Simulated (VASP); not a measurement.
# MgTl (Cmmm) in VASP: notebook

Runs on MgTl. Level: r2SCAN. Tasks: single point.

All numbers are computed with VASP 6.6.1; they aren't measurements. Logs are shortened: lines on timing, memory, paths and dates and some standing lists are left out, and cuts for length are marked.

### 1 The cell of the first run

Symmetry: Cmmm, No. 65, orthorhombic system. Conventional cell: a = 5.115 Å, b = 5.166 Å, c = 3.635 Å, α = 90.00°, β = 90.00°, γ = 90.00°. Within 4.1 Å of Mg (site symmetry mmm) lie 8 Tl at 3.14 to 3.16 Å and 6 Mg at 3.63 to 3.64 Å. Tl (site symmetry mmm) has 8 Mg at 3.14 to 3.16 Å and 6 Tl at 3.63 to 3.64 Å within 4.1 Å.

### 2 Single point, r2SCAN (strain -0.0100 x Voigt [0, 0, 0, 0, 1, 0])

Input file POSCAR:

```
MgTl
1.0
    3.6350000000      0.0000000000     -0.0181750000
    0.0000000000      3.6350000000      0.0000000000
   -0.0181750000      0.0000000000      3.6350000000
Mg Tl
1 1
Direct
    0.0000000000      0.0000000000      0.0000000000
    0.5000000000      0.5000000000      0.5000000000
```

Input file INCAR.step1:

```
SYSTEM = MgTl
PREC = Accurate
ENCUT = 520
ISMEAR = 0
SIGMA = 0.15
LREAL = .FALSE.
LASPH = .TRUE.
NELM = 60
NBANDS = 14
GGA = PE
ALGO = Normal
EDIFF = 1E-4
LWAVE = .TRUE.
LCHARG = .FALSE.
```

Input file INCAR.step2:

```
SYSTEM = MgTl
PREC = Accurate
ENCUT = 520
EDIFF = 1E-7
ISMEAR = 0
SIGMA = 0.15
LREAL = .FALSE.
LASPH = .TRUE.
NELM = 60
ALGO = Normal
ISIF = 2
LWAVE = .FALSE.
LCHARG = .TRUE.
METAGGA = R2SCAN
LMIXTAU = .TRUE.
LELF = .TRUE.
LVHAR = .TRUE.
NBANDS = 14
ISTART = 1
```

Input file KPOINTS:

```
regular mesh
0
G
  14 14 14
  0 0 0
```

Potentials or basis: VASP PAW PBE potentials, release 64 (Mg, Tl_d).

On the command line:

```bash
$ cat potpaw_PBE.64/Mg/POTCAR potpaw_PBE.64/Tl_d/POTCAR > POTCAR
$ cp INCAR.step1 INCAR
$ mpirun -np 1 vasp_std > vasp.out
$ cp INCAR.step2 INCAR
$ mpirun -np 1 vasp_std > vasp.out
```

OUTCAR:

```text
SYSTEM = MgTl
   PREC = Accurate
   ENCUT = 520
   EDIFF = 1E-7
   ISMEAR = 0
   LREAL = .FALSE.
   LASPH = .TRUE.
   NELM = 60
   ISIF = 2
   METAGGA = R2SCAN
   ISTART = 1

 ion  position               nearest neighbor table
   1  0.000  0.000  0.000-   2 3.14   2 3.14   2 3.14   2 3.14   2 3.16   2 3.16   2 3.16   2 3.16

   2  0.500  0.500  0.500-   1 3.14   1 3.14   1 3.14   1 3.14   1 3.16   1 3.16   1 3.16   1 3.16

  LATTYP: Found a base centered orthorhombic cell.
 ALAT       =     5.1149629677
 B/A-ratio  =     1.0100502513
 C/A-ratio  =     0.7106600816

  Lattice vectors:

 A1 = (  -0.0181750000,   0.0000000000,   3.6350000000)
 A2 = (   3.6350000000,   0.0000000000,  -0.0181750000)
 A3 = (   0.0000000000,   3.6350000000,   0.0000000000)

Analysis of symmetry for initial positions (statically):
=====================================================================
 Subroutine PRICEL returns:
 Original cell was already a primitive cell.

 Routine SETGRP: Setting up the symmetry group for a
 base centered orthorhombic supercell.

 Subroutine GETGRP returns: Found  8 space group operations
 (whereof  8 operations were pure point group operations)
 out of a pool of  8 trial point group operations.

The static configuration has the point symmetry D_2h.

Analysis of symmetry for dynamics (positions and initial velocities):
=====================================================================
 Subroutine PRICEL returns:
 Original cell was already a primitive cell.

 Routine SETGRP: Setting up the symmetry group for a
 base centered orthorhombic supercell.

 Subroutine GETGRP returns: Found  8 space group operations
 (whereof  8 operations were pure point group operations)
 out of a pool of  8 trial point group operations.

The dynamic configuration has the point symmetry D_2h.

 Subroutine INISYM returns: Found  8 space group operations
 (whereof  8 operations are pure point group operations),
 and found     1 'primitive' translations

----------------------------------------------------------------------------------------

                                     Primitive cell

  volume of cell :      48.0289

  direct lattice vectors                    reciprocal lattice vectors
     3.635000000  0.000000000 -0.018175000     0.275110041  0.000000000  0.001375550
     0.000000000  3.635000000  0.000000000     0.000000000  0.275103164  0.000000000
    -0.018175000  0.000000000  3.635000000     0.001375550  0.000000000  0.275110041

  length of vectors
     3.635045437  3.635000000  3.635045437     0.275113480  0.275103164  0.275113480

  position of ions in fractional coordinates (direct lattice)
     0.000000000  0.000000000  0.000000000
[... 86 lines left out ...]
   POTIM  = 0.5000    time-step for ionic-motion
   TEBEG  =    0.0;   TEEND  =   0.0 temperature during run
   PSTRESS=    0.0 pullay stress
   NELECT =      15.0000    total number of electrons
   NUPDOWN=      -1.0000    fix difference up-down
   EMIN   =  10.00;   EMAX   =-10.00  energy-range for DOS
   EFERMI =   0.00;   METHOD = LEGACY
   ISMEAR =     0;   SIGMA  =   0.15  broadening in eV -4-tet -1-fermi 0-gaus
   EFERMI_NEDOS =   21; number of points for ismear=-14 and -15
   IALGO  =     38    algorithm
   IMIX   =      4    mixing-type and parameters
     AMIX     =   0.40;   BMIX     =  1.00
     AMIX_MAG =   1.60;   BMIX_MAG =  1.00
  volume/ion in A,a.u.               =      24.01       162.06
  Fermi-wavevector in a.u.,A,eV,Ry     =   1.110720  2.098956 16.785482  1.233698
  Thomas-Fermi vector in A             =   2.247274
   LORBIT       =      0    0 simple, 1 ext, 2 COOP (PROOUT), +10 PAW based schemes
   METAGGA = R2SCAN    functional components
   LHFCALC =     F    Hartree Fock is set to
   AEXX    =    0.0000 exact exchange contribution
   IVDW    =     0    specifies the selected vdW correction
   LEPSILON=     F    determine dielectric tensor
   LRPA    =     F    only Hartree local field effects (RPA)
 non-spin polarized calculation
 Gauss-broadening in eV      SIGMA  =   0.15
  energy-cutoff  :      520.00
  volume of cell :       48.03
 maximum number of plane-waves:      1330
   NGX = 13   NGY = 13   NGZ = 13

 number of electron      14.9999994 magnetization

 Free energy of the ion-electron system (eV)
  ---------------------------------------------------
  ext. energy  EPLUGINS =         0.00000000
  ---------------------------------------------------
  free energy    TOTEN  =       -57.39671982 eV

  energy without entropy =      -57.38962054  energy(sigma->0) =      -57.39317018

 E-fermi :   5.5916     XC(G=0): -10.5103

 val. band max:        5.5835822608   @ k =   0.3571   0.4286   0.3571
 cond. band min:       5.5981002315   @ k =   0.2857   0.2143   0.1429
 fundamental gap:      0.0145179707
 Fermi energy:         5.5915652437

 k-point     1 :       0.0000    0.0000    0.0000
  band No.  band energies     occupation
      1      -6.7411      2.00000
      2      -6.7410      2.00000
      3      -6.3725      2.00000
      4      -6.3692      2.00000
      5      -6.3656      2.00000
      6      -4.5925      2.00000
      7       8.0875      0.00000
      8       8.1249      0.00000
      9       8.1642      0.00000
     10       9.5588      0.00000
     11      11.0798      0.00000
     12      11.0805      0.00000
     13      20.0438      0.00000
     14      20.2047      0.00000
[... 377 lines left out ...]
      1      -6.6635      2.00000
      2      -6.5600      2.00000
      3      -6.5059      2.00000
      4      -6.4273      2.00000
      5      -6.3798      2.00000
      6      -1.9979      2.00000
      7       0.6828      2.00000
      8       8.0545      0.00000
      9      10.0568      0.00000
     10      10.7815      0.00000
     11      13.0974      0.00000
     12      13.2525      0.00000
     13      13.4862      0.00000
     14      16.3109      0.00000

 [... further k-points ...]
[... 5 lines left out ...]
  --------------------------------------------------------------------------------------
  -------------------------------------------------------------------------------------
  Total       -0.1203830     -0.1216355     -0.1203830      0.0000000      0.0000000      0.0176161
  in kB       -4.0158120     -4.0575945     -4.0158120      0.0000000      0.0000000      0.5876477
  external PRESSURE =      -4.0297395 kB  Pullay stress =       0.0000000 kB

 VOLUME and BASIS-vectors are now :
 -----------------------------------------------------------------------------
  energy-cutoff  :      520.00
  volume of cell :       48.03
      direct lattice vectors                 reciprocal lattice vectors
     3.635000000  0.000000000 -0.018175000     0.275110041  0.000000000  0.001375550
     0.000000000  3.635000000  0.000000000     0.000000000  0.275103164  0.000000000
    -0.018175000  0.000000000  3.635000000     0.001375550  0.000000000  0.275110041

 POSITION                                       TOTAL-FORCE (eV/Angst)
 -----------------------------------------------------------------------------------
      0.00000      0.00000      0.00000        -0.000000      0.000000      0.000000
      1.80841      1.81750      1.80841         0.000000      0.000000      0.000000
 -----------------------------------------------------------------------------------
    total drift:                                0.000000      0.000000      0.000000

  FREE ENERGIE OF THE ION-ELECTRON SYSTEM (eV)
  ---------------------------------------------------
  free  energy   TOTEN  =       -57.3967198179 eV

  energy  without entropy=      -57.3896205380  energy(sigma->0) =      -57.39317018
```

Run time: 22 min. Hardware: 1 thread of AMD EPYC 9755, shared host; peak memory 0.41 GiB.

Results:

- Free energy: -57.3967 eV
- Pressure: -0.4 GPa
- Band gap on the k mesh: zero (an odd number of electrons rules out a gap without spin polarisation)

Stress tensor (GPa, compression positive):
```
-0.40  0.00  0.06
 0.00 -0.41  0.00
 0.06  0.00 -0.40
```

Caveat: the cell differs from its parent crystal (strain -0.0100 x Voigt [0, 0, 0, 0, 1, 0]); the PAW data sets were made with another functional, which shifts forces and pressure a little; spin-orbit coupling is left out, which moves the levels of the heavy elements.

### 3 Single point, r2SCAN (strain +0.0050 x Voigt [0, 0, 0, 0, 1, 0])

Input file POSCAR:

```
MgTl
1.0
    3.6350000000      0.0000000000      0.0090875000
    0.0000000000      3.6350000000      0.0000000000
    0.0090875000      0.0000000000      3.6350000000
Mg Tl
1 1
Direct
    0.0000000000      0.0000000000      0.0000000000
    0.5000000000      0.5000000000      0.5000000000
```

Input file INCAR.step1:

```
SYSTEM = MgTl
  ALGO = Normal
  EDIFF = 1E-4
  ENCUT = 520
  GGA = PE
  ISMEAR = 0
  LASPH = .True.
  LCHARG = .False.
  LREAL = .False.
  LWAVE = .True.
  NBANDS = 14
  NELM = 100
  PREC = Accurate
  SIGMA = 0.15
```

Input file INCAR.step2:

```
SYSTEM = MgTl
  ALGO = Normal
  EDIFF = 1E-6
  ENCUT = 520
  ISIF = 2
  ISMEAR = 0
  ISTART = 1
  LASPH = .True.
  LCHARG = .False.
  LMIXTAU = .True.
  LREAL = .False.
  LWAVE = .False.
  METAGGA = R2SCAN
  NBANDS = 14
  NELM = 100
  PREC = Accurate
  SIGMA = 0.15
```

Input file KPOINTS:

```
k-points
0
Gamma
  14 14 14
  0 0 0
```

Potentials or basis: VASP PAW PBE potentials, release 64 (Mg, Tl_d).

On the command line:

```bash
$ cat potpaw_PBE.64/Mg/POTCAR potpaw_PBE.64/Tl_d/POTCAR > POTCAR
$ cp INCAR.step1 INCAR
$ mpirun -np 1 vasp_std > vasp.out
$ cp INCAR.step2 INCAR
$ mpirun -np 1 vasp_std > vasp.out
```

Run time: 18 min. Hardware: 1 thread of AMD EPYC 9755, shared host; peak memory 0.41 GiB.

The run converged. Its results:

* Free energy: -57.3968 eV
* Pressure: -0.4 GPa
* Band gap on the k mesh: zero (an odd number of electrons rules out a gap without spin polarisation)

Levels at points of the mesh, in eV from the Fermi level:
| k point | band 5 | band 6 | band 7 | band 8 | band 9 | band 10 | band 11 | band 12 |
| --- | --- | --- | --- | --- | --- | --- | --- | --- |
| (0.00, 0.00, 0.00) | -11.96 | -10.18 | 2.51 | 2.53 | 2.55 | 3.97 | 5.49 | 5.49 |
| (0.50, 0.00, 0.00) | -11.95 | -7.81 | -5.20 | 4.86 | 4.86 | 6.33 | 6.38 | 7.62 |
| (0.00, 0.50, 0.00) | -11.95 | -7.81 | -5.20 | 4.84 | 4.88 | 6.33 | 6.38 | 7.61 |
| (0.50, 0.50, 0.00) | -11.76 | -5.74 | -2.84 | -2.84 | -0.11 | 7.57 | 8.86 | 9.31 |
| (0.50, 0.00, 0.50) | -11.76 | -5.74 | -2.85 | -2.82 | -0.11 | 7.57 | 8.87 | 9.28 |
| (0.50, 0.50, 0.50) | -11.75 | -3.78 | -0.38 | -0.36 | -0.34 | 2.10 | 2.13 | 2.15 |

Caveat: the cell differs from its parent crystal (strain +0.0050 x Voigt [0, 0, 0, 0, 1, 0]); the PAW data sets were made with another functional, which shifts forces and pressure a little; spin-orbit coupling is left out, which moves the levels of the heavy elements.
